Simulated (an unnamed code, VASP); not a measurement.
# Cross-check of Cu2O (Cuprite) between VASP and the unnamed code, part 3 of 3

One calculation is typed for both programs; each brings its own data sets. How far apart do they land? The cell is taken from a series of runs on this material, whose earlier steps may have relaxed, scaled, displaced or heated it; both programs get it as it stands.

VASP 6.6.1 and the unnamed code.

So far: Set-up; the unnamed code: zone-centre phonons, PBEsol; VASP: zone-centre phonons, PBEsol.

**3. VASP: zone-centre phonons, PBEsol (continued)**

Level of this step: PBEsol, no spin polarisation; plane waves and PAW (O, Cu) (VASP).

Numbers of over 12 decimals in the logs are rounded to 6 here.

From OUTCAR (step 3):

```text
ion  position               nearest neighbor table
   1  0.000  0.000  0.000-   3 1.80   4 1.80   5 1.80   6 1.80
   2  0.500  0.500  0.500-   3 1.80   4 1.80   5 1.80   6 1.80
   3  0.250  0.250  0.250-   1 1.80   2 1.80
   4  0.250  0.750  0.750-   1 1.80   2 1.80
   5  0.750  0.750  0.250-   1 1.80   2 1.80
   6  0.750  0.250  0.750-   1 1.80   2 1.80

  LATTYP: Found a simple cubic cell.
 ALAT       =     4.1650207364

 Subroutine GETGRP returns: Found 48 space group operations
 (whereof 24 operations were pure point group operations)

The static configuration has the point symmetry T_d .
 The point group associated with its full space group is O_h .

 Found     35 irreducible k-points:

   k-points           NKPTS =     35   k-points in BZ     NKDIM =     35   number of bands    NBANDS=     34

   dimension x,y,z NGX =    36 NGY =   36 NGZ =   36
   dimension x,y,z NGXF=    72 NGYF=   72 NGZF=   72

   ENCUT  =  600.0 eV  44.10 Ry    6.64 a.u.   8.32  8.32  8.32*2*pi/ulx,y,z

   NELECT =      56.0000    total number of electrons

 k-points in reciprocal lattice and weights: Automatic mesh
   0.00000000  0.00000000  0.00000000       0.002
   0.12500000  0.00000000  0.00000000       0.012
   0.25000000  0.00000000  0.00000000       0.012
   0.37500000  0.00000000  0.00000000       0.012
   0.50000000  0.00000000  0.00000000       0.006
   0.12500000  0.12500000  0.00000000       0.023
   0.25000000  0.12500000  0.00000000       0.047
   0.37500000  0.12500000  0.00000000       0.047
   0.50000000  0.12500000  0.00000000       0.023
[...]
0.50000000  0.50000000  0.37500000       0.012
   0.50000000  0.50000000  0.50000000       0.002

 average (electrostatic) potential at core
       1 -71.5416       2 -71.5416       3 -65.3628       4 -65.3628       5 -65.3628
       6 -65.3628

  Total        3.0984718      3.0984718      3.0984718      0.0000000      0.0000000      0.0000000
  in kB       68.7078915     68.7078915     68.7078915      0.0000000      0.0000000      0.0000000
  external PRESSURE =      68.7078915 kB  Pullay stress =       0.0000000 kB

  energy-cutoff  :      600.00
  volume of cell :       72.25
[...]
2    -0.36980     0.88156    -0.36980
    3     0.36980    -0.36980     0.88156

 Eigenvectors and eigenvalues of the dynamical matrix
 ----------------------------------------------------

   1 f  =   21.215773 THz   133.302634 2PiTHz  707.682016 cm-1    87.741348 meV
             X         Y         Z           dx          dy          dz
      0.000000  0.000000  0.000000     0.099478    0.464340    0.388078
      2.082510  2.082510  2.082510     0.099478    0.464340    0.388078
      1.041255  1.041255  1.041255    -0.217055   -0.226556   -0.224570
      1.041255  3.123766  3.123766     0.167049   -0.181730   -0.179745
      3.123766  3.123766  1.041255    -0.042185   -0.051686    0.029490
      3.123766  1.041255  3.123766    -0.007821   -0.006860   -0.015336

   2 f  =   21.215773 THz   133.302634 2PiTHz  707.682016 cm-1    87.741348 meV
             X         Y         Z           dx          dy          dz
      0.000000  0.000000  0.000000     0.515235    0.141294   -0.301133
      2.082510  2.082510  2.082510     0.515235    0.141294   -0.301133
      1.041255  1.041255  1.041255    -0.093488   -0.083751   -0.072230
      1.041255  3.123766  3.123766    -0.165512    0.148417    0.159937
      3.123766  3.123766  1.041255    -0.229180   -0.219443    0.223605
      3.123766  1.041255  3.123766    -0.029820    0.012725   -0.008563

   3 f  =   21.215773 THz   133.302634 2PiTHz  707.682016 cm-1    87.741348 meV
             X         Y         Z           dx          dy          dz
      0.000000  0.000000  0.000000     0.317410   -0.374882    0.367188
      2.082510  2.082510  2.082510     0.317410   -0.374882    0.367188
      1.041255  1.041255  1.041255    -0.078045   -0.060018   -0.079341
      1.041255  3.123766  3.123766    -0.081512    0.083008    0.063686
      3.123766  3.123766  1.041255     0.087412    0.105439   -0.105238
      3.123766  1.041255  3.123766    -0.246969    0.248465   -0.248265

   4 f  =   17.258450 THz   108.438040 2PiTHz  575.679927 cm-1    71.375182 meV
             X         Y         Z           dx          dy          dz
      0.000000  0.000000  0.000000    -0.161873    0.682056    0.092716
      2.082510  2.082510  2.082510     0.161873   -0.682056   -0.092716
      1.041255  1.041255  1.041255    -0.000000   -0.000000    0.000000
      1.041255  3.123766  3.123766    -0.000000   -0.000000    0.000000
      3.123766  3.123766  1.041255    -0.000000   -0.000000    0.000000
      3.123766  1.041255  3.123766    -0.000000   -0.000000    0.000000

   5 f  =   17.258450 THz   108.438040 2PiTHz  575.679927 cm-1    71.375182 meV
             X         Y         Z           dx          dy          dz
      0.000000  0.000000  0.000000     0.116289    0.120975   -0.686908
      2.082510  2.082510  2.082510    -0.116289   -0.120975    0.686908
      1.041255  1.041255  1.041255     0.000000    0.000000    0.000000
      1.041255  3.123766  3.123766    -0.000000    0.000000    0.000000
      3.123766  3.123766  1.041255    -0.000000    0.000000   -0.000000
      3.123766  1.041255  3.123766     0.000000    0.000000   -0.000000

   6 f  =   17.258450 THz   108.438040 2PiTHz  575.679927 cm-1    71.375182 meV
             X         Y         Z           dx          dy          dz
      0.000000  0.000000  0.000000    -0.678435   -0.142001   -0.139863
      2.082510  2.082510  2.082510     0.678435    0.142001    0.139863
      1.041255  1.041255  1.041255    -0.000000   -0.000000   -0.000000
      1.041255  3.123766  3.123766     0.000000   -0.000000   -0.000000
      3.123766  3.123766  1.041255     0.000000    0.000000   -0.000000
      3.123766  1.041255  3.123766    -0.000000   -0.000000    0.000000

   7 f  =   11.806306 THz    74.181207 2PiTHz  393.815970 cm-1    48.826935 meV
             X         Y         Z           dx          dy          dz
      0.000000  0.000000  0.000000    -0.000000    0.000000    0.000000
      2.082510  2.082510  2.082510    -0.000000   -0.000000    0.000000
      1.041255  1.041255  1.041255    -0.288675   -0.288675   -0.288675
      1.041255  3.123766  3.123766    -0.288675    0.288675    0.288675
      3.123766  3.123766  1.041255     0.288675    0.288675   -0.288675
      3.123766  1.041255  3.123766     0.288675   -0.288675    0.288675

   8 f  =    4.175128 THz    26.233104 2PiTHz  139.267283 cm-1    17.266935 meV
             X         Y         Z           dx          dy          dz
      0.000000  0.000000  0.000000    -0.006829   -0.082872    0.245412
      2.082510  2.082510  2.082510    -0.006829   -0.082872    0.245412
      1.041255  1.041255  1.041255     0.205930    0.321378   -0.177027
      1.041255  3.123766  3.123766    -0.202347    0.338533   -0.159873
      3.123766  3.123766  1.041255    -0.410508   -0.295059    0.048288
      3.123766  1.041255  3.123766     0.414090   -0.277905    0.031133

   9 f  =    4.175128 THz    26.233104 2PiTHz  139.267283 cm-1    17.266935 meV
             X         Y         Z           dx          dy          dz
      0.000000  0.000000  0.000000    -0.161322    0.193433    0.060830
      2.082510  2.082510  2.082510    -0.161322    0.193433    0.060830
      1.041255  1.041255  1.041255     0.361648   -0.176947    0.024374
      1.041255  3.123766  3.123766    -0.277021    0.228269    0.429590
      3.123766  3.123766  1.041255     0.208853   -0.329742   -0.056284
      3.123766  1.041255  3.123766    -0.124226    0.075475   -0.461500

  10 f  =    4.175128 THz    26.233104 2PiTHz  139.267283 cm-1    17.266935 meV
             X         Y         Z           dx          dy          dz
      0.000000  0.000000  0.000000     0.202657    0.151187    0.056693
      2.082510  2.082510  2.082510     0.202657    0.151187    0.056693
      1.041255  1.041255  1.041255     0.207925    0.286069    0.429531
      1.041255  3.123766  3.123766    -0.314236   -0.222975   -0.079513
      3.123766  3.123766  1.041255     0.065521    0.143665   -0.459271
      3.123766  1.041255  3.123766    -0.171833   -0.365379    0.049773

  11 f  =    2.705082 THz    16.996531 2PiTHz   90.231822 cm-1    11.187315 meV
             X         Y         Z           dx          dy          dz
      0.000000  0.000000  0.000000     0.000000   -0.000000    0.000000
      2.082510  2.082510  2.082510     0.000000   -0.000000    0.000000
      1.041255  1.041255  1.041255    -0.188994   -0.218889    0.407883
      1.041255  3.123766  3.123766    -0.188994    0.218889   -0.407883
      3.123766  3.123766  1.041255     0.188994    0.218889    0.407883
      3.123766  1.041255  3.123766     0.188994   -0.218889   -0.407883

  12 f  =    2.705082 THz    16.996531 2PiTHz   90.231822 cm-1    11.187315 meV
             X         Y         Z           dx          dy          dz
      0.000000  0.000000  0.000000     0.000000   -0.000000   -0.000000
      2.082510  2.082510  2.082510     0.000000   -0.000000   -0.000000
      1.041255  1.041255  1.041255    -0.361867    0.344607    0.017260
      1.041255  3.123766  3.123766    -0.361867   -0.344607   -0.017260
      3.123766  3.123766  1.041255     0.361867   -0.344607    0.017260
      3.123766  1.041255  3.123766     0.361867    0.344607   -0.017260

  13 f  =    1.961132 THz    12.322157 2PiTHz   65.416328 cm-1     8.110587 meV
             X         Y         Z           dx          dy          dz
      0.000000  0.000000  0.000000    -0.000000   -0.000000    0.000000
      2.082510  2.082510  2.082510    -0.000000   -0.000000    0.000000
      1.041255  1.041255  1.041255     0.339551   -0.348473    0.008922
      1.041255  3.123766  3.123766    -0.339551   -0.358037    0.018486
      3.123766  3.123766  1.041255    -0.366959    0.358037   -0.008922
      3.123766  1.041255  3.123766     0.366959    0.348473   -0.018486
    [... 43 further lines ...]
      3.123766  3.123766  1.041255    -0.470457   -0.006342   -0.013496
      3.123766  1.041255  3.123766    -0.470535   -0.002864   -0.016974

 MACROSCOPIC STATIC DIELECTRIC TENSOR IONIC CONTRIBUTION
 ------------------------------------------------------
           1.254266     0.000000    -0.000000
          -0.000000     1.254266    -0.000000
          -0.000000    -0.000000     1.254266
 ------------------------------------------------------

 ELASTIC MODULI CONTR FROM IONIC RELAXATION (kBar)
 Direction    XX          YY          ZZ          XY          YZ          ZX
 --------------------------------------------------------------------------------
 XX          -0.0000      0.0000      0.0000      0.0000     -0.0000      0.0000
 YY           0.0000     -0.0000      0.0000      0.0000      0.0000      0.0000
 ZZ           0.0000      0.0000     -0.0000     -0.0000      0.0000      0.0000
 XY           0.0000      0.0000     -0.0000   -945.1486      0.0000     -0.0000
 YZ          -0.0000      0.0000      0.0000      0.0000   -945.1486      0.0000
 ZX           0.0000      0.0000      0.0000     -0.0000      0.0000   -945.1486
 --------------------------------------------------------------------------------

 PIEZOELECTRIC TENSOR IONIC CONTR  for field in x, y, z        (C/m^2)
          XX          YY          ZZ          XY          YZ          ZX
  --------------------------------------------------------------------------------
  x    -0.00000     0.00000    -0.00000    -0.00000     0.00000     0.00000
  y     0.00000    -0.00000    -0.00000    -0.00000     0.00000     0.00000
  z     0.00000     0.00000    -0.00000    -0.00000     0.00000     0.00000
```

This run has no spin polarisation, so a moment on Cu, if there is one, isn't seen.

**4. Comparison**

Known differences besides the potentials themselves: fixed occupations in the unnamed code, narrow Gaussian smearing in VASP; VASP's response is taken on the typed mesh, the unnamed code refines its own for the field response alone; the data sets hold 88 valence electrons in the unnamed code (on its PAW soft_1 files) and 56 in VASP; the cutoff is 420 eV in the unnamed code and 600 eV in VASP; the unnamed code makes its cores anew for this functional, VASP keeps those of its PBE data sets. Total energies have different zeros and are not compared.

The two programs side by side:

| quantity | unnamed code | VASP | difference |
| --- | --- | --- | --- |
| ε∞ xx | 10.34 | 10.86 | -4.76 % |
| ε∞ yy | 10.34 | 10.86 | -4.76 % |
| ε∞ zz | 10.34 | 10.86 | -4.76 % |
| Born charge of O1 (mean of the diagonal) (e) | -1.70 | -1.76 | +0.06 |
| Born charge of Cu3 (mean of the diagonal) (e) | 0.85 | 0.88 | -0.03 |
| optical mode 1 to 3 (cm⁻¹) | 63.3 | 65.4 | -3.24 % |
| optical mode 4 to 5 (cm⁻¹) | 88.1 | 90.2 | -2.36 % |
| optical mode 6 to 8 (cm⁻¹) | 140.4 | 139.3 | +0.79 % |
| optical mode 9 (cm⁻¹) | 384.5 | 393.8 | -2.37 % |
| optical mode 10 to 12 (cm⁻¹) | 566.0 | 575.7 | -1.68 % |
| optical mode 13 to 15 (cm⁻¹) | 694.5 | 707.7 | -1.86 % |

Modes are paired by rising frequency, not by their patterns, so a pair may set unlike modes beside each other; they are those without the splitting of longitudinal modes.

**5. Outcome**

```json
{
 "r.m.s. difference of the optical zone-centre modes, each program's sorted by frequency (zone-centre phonons, PBEsol)": "7.8 cm⁻¹",
 "difference in ε∞ xx (zone-centre phonons, PBEsol)": "-4.8 %"
}
```

What this shows: The r.m.s. difference of the optical zone-centre modes, each program's sorted by frequency is 7.8 cm⁻¹ (zone-centre phonons, PBEsol). The data sets hold unlike numbers of valence electrons (88 in the unnamed code and 56 in VASP), so part of the differences may come from the potentials. Among the rows given in per cent, the largest difference of the zone-centre phonons, PBEsol pair is in ε∞ xx, -4.8 %. Such differences can come from data sets, numerical settings and the points named under the comparisons, not from the functional's error against experiment.

Run times and hardware (PBEsol, Cu2O, 6 atoms, k-mesh 8×8×8), on shared hosts:

| program | run | cutoff | hardware | wall time |
| --- | --- | --- | --- | --- |
| VASP | DFPT phonons and dielectric response | 600 eV | 2 MPI ranks of Intel Xeon Platinum 8488C (Sapphire Rapids) | not given |
| unnamed code | DFPT phonons | 420 eV | 4 threads of Arm Neoverse V1 | 2.3 min |

[Lines on the potential files, build, host, timing and source positions are cut from VASP's logs without a mark.]

[Logs are printed without paths, hosts, clocks, repeated set-up lines and the standing remarks that a program may print on its own settings, such as how far it seeks lower states.]

[Hosts, paths, dates, database ids (printed as entryN), source tags and the programs' standing remarks are cut or masked in the printed files.]

[VASP runs that did not converge can be left out without a line of their own.]
